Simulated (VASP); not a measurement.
# Sn3Pt2 in VASP: single point with r2SCAN

Aim: the single point of Sn3Pt2 with r2SCAN.

Program: VASP 6.6.1. These are calculated values, not measurements. Logs are shortened: lines on timing, memory, paths and dates and some standing lists are left out, and cuts for length are marked.

### 1 The cell of the first run

The typed cell holds 10 atoms: a = 4.330 Å, b = 4.330 Å, c = 12.947 Å, α = 90.00°, β = 90.00°, γ = 120.00°.

### 2 Single point, r2SCAN

Input file POSCAR:

```
Sn3Pt2
1.0
    4.3296504500      0.0000000000      0.0000000000
   -2.1648252300      3.7495831800      0.0000000000
    0.0000000000      0.0000000000     12.9469935000
Sn Pt
6 4
Direct
    0.0000000000      0.0000000000      0.2500000000
    0.0000000000      0.0000000000      0.7500000000
    0.3333000000      0.6667000000      0.9300000000
    0.6666000000      0.3333000000      0.4300000000
    0.3333000000      0.6667000000      0.5700000000
    0.6667000000      0.3334000000      0.0700000000
    0.3333000000      0.6667000000      0.1430000000
    0.6666000000      0.3333000000      0.6430000000
    0.3333000000      0.6667000000      0.3570000000
    0.6667000000      0.3334000000      0.8570000000
```

Input file INCAR.step1:

```
SYSTEM = Sn3Pt2
PREC = Accurate
ENCUT = 520
ISMEAR = -1
SIGMA = 0.005
LREAL = .FALSE.
LASPH = .TRUE.
NELM = 80
NBANDS = 73
GGA = PE
ALGO = Normal
EDIFF = 1E-4
LWAVE = .TRUE.
LCHARG = .FALSE.
```

Input file INCAR.step2:

```
SYSTEM = Sn3Pt2
PREC = Accurate
ENCUT = 520
EDIFF = 1E-6
ISMEAR = -1
SIGMA = 0.005
LREAL = .FALSE.
LASPH = .TRUE.
NELM = 80
ALGO = Normal
ISIF = 2
LWAVE = .FALSE.
LCHARG = .TRUE.
METAGGA = R2SCAN
LMIXTAU = .TRUE.
LELF = .TRUE.
LVHAR = .TRUE.
NBANDS = 73
ISTART = 1
```

Input file KPOINTS:

```
Automatic mesh
0
G
  5 5 2
  0 0 0
```

Potentials or basis: VASP PAW PBE potentials, release 64 (Sn_d, Pt).

Command:

```
cat potpaw_PBE.64/Sn_d/POTCAR potpaw_PBE.64/Pt/POTCAR > POTCAR
cp INCAR.step1 INCAR
mpirun -np 1 vasp_std > vasp.out
cp INCAR.step2 INCAR
mpirun -np 1 vasp_std > vasp.out
```

OUTCAR:

```text
SYSTEM = Sn3Pt2
   PREC = Accurate
   ENCUT = 520
   EDIFF = 1E-6
   ISMEAR = -1
   LREAL = .FALSE.
   LASPH = .TRUE.
   NELM = 80
   ISIF = 2
   METAGGA = R2SCAN
   ISTART = 1

 ion  position               nearest neighbor table
   1  0.000  0.000  0.250-   7 2.86   9 2.86   7 2.86   9 2.86   7 2.86   9 2.86   6 3.42   4 3.42
                             4 3.42   6 3.42   6 3.42   4 3.42
   2  0.000  0.000  0.750-  10 2.86   8 2.86   8 2.86  10 2.86  10 2.86   8 2.86   3 3.42   5 3.42
                             3 3.42   5 3.42   3 3.42   5 3.42
   3  0.333  0.667  0.930-  10 2.67  10 2.67  10 2.67   7 2.76   6 3.09   6 3.09   6 3.09   2 3.42
                             2 3.42   2 3.42
   4  0.667  0.333  0.430-   9 2.67   9 2.67   9 2.67   8 2.76   5 3.09   5 3.09   5 3.09   1 3.42
                             1 3.42   1 3.42
   5  0.333  0.667  0.570-   8 2.67   8 2.67   8 2.67   9 2.76   4 3.09   4 3.09   4 3.09   2 3.42
                             2 3.42   2 3.42
   6  0.667  0.333  0.070-   7 2.67   7 2.67   7 2.67  10 2.76   3 3.09   3 3.09   3 3.09   1 3.42
                             1 3.42   1 3.42
   7  0.333  0.667  0.143-   6 2.67   6 2.67   6 2.67   3 2.76   9 2.77   1 2.86   1 2.86   1 2.86

   8  0.667  0.333  0.643-   5 2.67   5 2.67   5 2.67   4 2.76  10 2.77   2 2.86   2 2.86   2 2.86

   9  0.333  0.667  0.357-   4 2.67   4 2.67   4 2.67   5 2.76   7 2.77   1 2.86   1 2.86   1 2.86

  10  0.667  0.333  0.857-   3 2.67   3 2.67   3 2.67   6 2.76   8 2.77   2 2.86   2 2.86   2 2.86

  LATTYP: Found a hexagonal cell.
 ALAT       =     4.3296504500
 C/A-ratio  =     2.9903091830

  Lattice vectors:

 A1 = (   4.3296504500,   0.0000000000,   0.0000000000)
 A2 = (  -2.1648252300,   3.7495831800,   0.0000000000)
 A3 = (   0.0000000000,   0.0000000000,  12.9469935000)

Analysis of symmetry for initial positions (statically):
=====================================================================
 Subroutine PRICEL returns:
 Original cell was already a primitive cell.

 Routine SETGRP: Setting up the symmetry group for a
 hexagonal supercell.

 Subroutine GETGRP returns: Found  2 space group operations
 (whereof  1 operations were pure point group operations)
 out of a pool of 24 trial point group operations.

The static configuration has the point symmetry C_1 .
 The point group associated with its full space group is C_2 .

Analysis of symmetry for dynamics (positions and initial velocities):
=====================================================================
 Subroutine PRICEL returns:
 Original cell was already a primitive cell.

 Routine SETGRP: Setting up the symmetry group for a
 hexagonal supercell.

 Subroutine GETGRP returns: Found  2 space group operations
 (whereof  1 operations were pure point group operations)
 out of a pool of 24 trial point group operations.

The dynamic configuration has the point symmetry C_1 .
 The point group associated with its full space group is C_2 .

 Subroutine INISYM returns: Found  2 space group operations
 (whereof  1 operations are pure point group operations),
 and found     1 'primitive' translations

----------------------------------------------------------------------------------------

                                     Primitive cell

  volume of cell :     210.1865

  direct lattice vectors                    reciprocal lattice vectors
     4.329650450  0.000000000  0.000000000     0.230965527  0.133348156  0.000000000
    -2.164825230  3.749583180  0.000000000     0.000000000  0.266696310  0.000000000
     0.000000000  0.000000000 12.946993500     0.000000000  0.000000000  0.077238009

  length of vectors
     4.329650450  4.329646902 12.946993500     0.266696092  0.266696310  0.077238009

  position of ions in fractional coordinates (direct lattice)
     0.000000000  0.000000000  0.250000000
     0.000000000  0.000000000  0.750000000
     0.333300000  0.666700000  0.930000000
     0.666600000  0.333300000  0.430000000
     0.333300000  0.666700000  0.570000000
     0.666700000  0.333400000  0.070000000
     0.333300000  0.666700000  0.143000000
     0.666600000  0.333300000  0.643000000
     0.333300000  0.666700000  0.357000000
     0.666700000  0.333400000  0.857000000

  ion indices of the primitive-cell ions
   primitive index   ion index
                 1           1
                 2           2
                 3           3
                 4           4
                 5           5
                 6           6
                 7           7
                 8           8
                 9           9
                10          10

----------------------------------------------------------------------------------------

 KPOINTS: Automatic mesh

Automatic generation of k-mesh.
 Grid dimensions read from file:
 generate k-points for:    5    5    2

 Generating k-lattice:

  Cartesian coordinates                     Fractional coordinates (reciprocal lattice)
     0.046193105  0.026669631  0.000000000     0.200000000 -0.000000000  0.000000000
     0.000000000  0.053339262  0.000000000     0.000000000  0.200000000  0.000000000
     0.000000000  0.000000000  0.038619004     0.000000000  0.000000000  0.500000000

  Length of vectors
     0.053339218  0.053339262  0.038619004

  Shift w.r.t. Gamma in fractional coordinates (k-lattice)
     0.000000000  0.000000000  0.000000000

 Subroutine IBZKPT returns following result:
 ===========================================

 Found     18 irreducible k-points:

 Following reciprocal coordinates:
            Coordinates               Weight
  0.000000  0.000000  0.000000      1.000000
  0.200000  0.000000  0.000000      4.000000
 -0.200000  0.200000  0.000000      2.000000
  0.400000 -0.000000  0.000000      4.000000
 -0.400000  0.400000  0.000000      2.000000
  0.200000  0.200000  0.000000      2.000000
[... 10 lines left out ...]
  0.400000  0.200000  0.500000      4.000000
  0.400000  0.400000  0.500000      2.000000
   k-points           NKPTS =     18   k-points in BZ     NKDIM =     18   number of bands    NBANDS=     73
   number of dos      NEDOS =    301   number of ions     NIONS =     10
   total plane-waves  NPLWV =  98304
   dimension x,y,z NGX =    32 NGY =   32 NGZ =   96
   dimension x,y,z NGXF=    64 NGYF=   64 NGZF=  192
   ions per type =               6   4
   NGX,Y,Z   is equivalent  to a cutoff of  12.29, 12.29, 12.33 a.u.
   NGXF,Y,Z  is equivalent  to a cutoff of  24.57, 24.57, 24.65 a.u.
 SYSTEM =  Sn3Pt2
   PREC   = accura    normal or accurate (medium, high low for compatibility)
   ISTART =      1    job   : 0-new  1-cont  2-samecut
   ICHARG =      0    charge: 1-file 2-atom 10-const
   ISPIN  =      1    spin polarized calculation?
   LNONCOLLINEAR =      F non collinear calculations
   LSORBIT =      F    spin-orbit coupling
   LASPH  =      T    aspherical Exc in radial PAW
   ENCUT  =  520.0 eV  38.22 Ry    6.18 a.u.   8.05  8.05 24.07*2*pi/ulx,y,z
   NELM   =     80;   NELMIN=  2; NELMDL=  0     # of ELM steps
   EDIFF  = 0.1E-05   stopping-criterion for ELM
   LREAL  =      F    real-space projection
   EDIFFG = 0.1E-04   stopping-criterion for IOM
   NSW    =      0    number of steps for IOM
   IBRION =     -1    ionic relax: 0-MD 1-quasi-New 2-CG
   NFREE  =      0    steps in history (QN), initial steepest desc. (CG)
   ISIF   =      2    stress and relaxation
   ISYM   =      2    0-nonsym 1-usesym 2-fastsym
   POTIM  = 0.5000    time-step for ionic-motion
   TEBEG  =    0.0;   TEEND  =   0.0 temperature during run
   PSTRESS=    0.0 pullay stress
   NELECT =     124.0000    total number of electrons
   NUPDOWN=      -1.0000    fix difference up-down
   EMIN   =  10.00;   EMAX   =-10.00  energy-range for DOS
   EFERMI =   0.00;   METHOD = LEGACY
   ISMEAR =    -1;   SIGMA  =   0.01  broadening in eV -4-tet -1-fermi 0-gaus
   EFERMI_NEDOS =   21; number of points for ismear=-14 and -15
   IALGO  =     38    algorithm
   IMIX   =      4    mixing-type and parameters
     AMIX     =   0.40;   BMIX     =  1.00
     AMIX_MAG =   1.60;   BMIX_MAG =  1.00
  volume/ion in A,a.u.               =      21.02       141.84
  Fermi-wavevector in a.u.,A,eV,Ry     =   1.373031  2.594653 25.649911  1.885215
  Thomas-Fermi vector in A             =   2.498585
   LORBIT       =      0    0 simple, 1 ext, 2 COOP (PROOUT), +10 PAW based schemes
   METAGGA = R2SCAN    functional components
   LHFCALC =     F    Hartree Fock is set to
   AEXX    =    0.0000 exact exchange contribution
   IVDW    =     0    specifies the selected vdW correction
   LEPSILON=     F    determine dielectric tensor
   LRPA    =     F    only Hartree local field effects (RPA)
 non-spin polarized calculation
  energy-cutoff  :      520.00
  volume of cell :      210.19
 maximum number of plane-waves:      5682
   NGX = 17   NGY = 17   NGZ = 49

 number of electron     123.9999991 magnetization

 Free energy of the ion-electron system (eV)
  ---------------------------------------------------
  ext. energy  EPLUGINS =         0.00000000
  ---------------------------------------------------
  free energy    TOTEN  =      -359.46379748 eV

  energy without entropy =     -359.46368248  energy(sigma->0) =     -359.46373998

 E-fermi :   9.6069     XC(G=0): -12.3916

 val. band max:        9.5830179557   @ k =   0.4000   0.2000   0.0000
 cond. band min:       9.6308137724   @ k =   0.2000   0.2000   0.0000
 fundamental gap:      0.0477958167
 Fermi energy:         9.6069382649

 k-point     1 :       0.0000    0.0000    0.0000
  band No.  band energies     occupation
      1     -12.8495      2.00000
      2     -12.8495      2.00000
      3     -12.8359      2.00000
      4     -12.8359      2.00000
      5     -12.7860      2.00000
      6     -12.7790      2.00000
[... 65 lines left out ...]
     72      13.9911      0.00000
     73      14.0279      0.00000

 k-point     2 :       0.2000    0.0000    0.0000
  band No.  band energies     occupation
      1     -12.8454      2.00000
      2     -12.8305      2.00000
      3     -12.8241      2.00000
      4     -12.8154      2.00000
      5     -12.7832      2.00000
      6     -12.7773      2.00000
[... 65 lines left out ...]
     72      13.8163      0.00000
     73      15.0318      0.00000

 k-point     3 :      -0.2000    0.2000    0.0000
  band No.  band energies     occupation
      1     -12.8454      2.00000
      2     -12.8306      2.00000
      3     -12.8241      2.00000
      4     -12.8154      2.00000
      5     -12.7833      2.00000
      6     -12.7773      2.00000
[... 1129 lines left out ...]
     72      14.3729      0.00000
     73      15.6457      0.00000

 k-point    18 :       0.4000    0.4000    0.5000
  band No.  band energies     occupation
      1     -12.8225      2.00000
      2     -12.8225      2.00000
      3     -12.7774      2.00000
      4     -12.7774      2.00000
      5     -12.7530      2.00000
      6     -12.7529      2.00000
[... 65 lines left out ...]
     72      14.3729      0.00000
     73      15.6458      0.00000

------------------------ aborting loop because EDIFF is reached ----------------------------------------

  FORCE on cell =-STRESS in cart. coord.  units (eV):
  Direction    XX          YY          ZZ          XY          YZ          ZX
  --------------------------------------------------------------------------------------
  -------------------------------------------------------------------------------------
  Total        4.2803675      4.2843836      4.3906665      0.0034862      0.0028741      0.0016594
  in kB       32.6277317     32.6583450     33.4685017      0.0265737      0.0219084      0.0126492
  external PRESSURE =      32.9181928 kB  Pullay stress =       0.0000000 kB

 VOLUME and BASIS-vectors are now :
 -----------------------------------------------------------------------------
  energy-cutoff  :      520.00
  volume of cell :      210.19
      direct lattice vectors                 reciprocal lattice vectors
     4.329650450  0.000000000  0.000000000     0.230965527  0.133348156  0.000000000
    -2.164825230  3.749583180  0.000000000     0.000000000  0.266696310  0.000000000
     0.000000000  0.000000000 12.946993500     0.000000000  0.000000000  0.077238009

 POSITION                                       TOTAL-FORCE (eV/Angst)
 -----------------------------------------------------------------------------------
      0.00000      0.00000      3.23675        -0.001161      0.000670      0.000000
      0.00000      0.00000      9.71025        -0.000910      0.000525      0.000000
     -0.00022      2.49985     12.04070         0.002175      0.001000     -0.198743
      2.16461      1.24974      5.56721         0.000066      0.002323     -0.198728
     -0.00022      2.49985      7.37979         0.000221     -0.002384      0.198743
      2.16483      1.25011      0.90629        -0.001979     -0.001219      0.198728
     -0.00022      2.49985      1.85142         0.001913      0.000575      0.009784
      2.16461      1.24974      8.32492         0.000354      0.001517      0.009899
     -0.00022      2.49985      4.62208         0.000459     -0.001944     -0.009784
      2.16483      1.25011     11.09557        -0.001137     -0.001065     -0.009899
 -----------------------------------------------------------------------------------
    total drift:                               -0.000038      0.000022     -0.000000

  FREE ENERGIE OF THE ION-ELECTRON SYSTEM (eV)
  ---------------------------------------------------
  free  energy   TOTEN  =      -359.4637974811 eV

  energy  without entropy=     -359.4636824761  energy(sigma->0) =     -359.46373998
```

Run time: 32 min. Hardware: 1 thread of Intel Xeon 8259CL, shared host; peak memory 0.47 GiB.

What came out:

```yaml
Free_energy: -359.4638 eV
Pressure: 3.3 GPa
Largest_force: 0.199 eV/Å
Band_gap_on_the_k_mesh: zero (bands 62 and 63 overlap by 2.86 eV)
```

Forces on the atoms (eV/Å):
```
Sn  -0.001  0.001  0.000
Sn  -0.001  0.001  0.000
Sn   0.002  0.001 -0.199
Sn   0.000  0.002 -0.199
Sn   0.000 -0.002  0.199
Sn  -0.002 -0.001  0.199
Pt   0.002  0.001  0.010
Pt   0.000  0.002  0.010
Pt   0.000 -0.002 -0.010
Pt  -0.001 -0.001 -0.010
```

Caveat: the cell stands under pressure; the PAW data sets were made with another functional, which shifts forces and pressure a little; spin-orbit coupling is left out, which moves the levels of the heavy elements.

The gap in the log of VASP goes by the Fermi energy; the results here count the filled bands.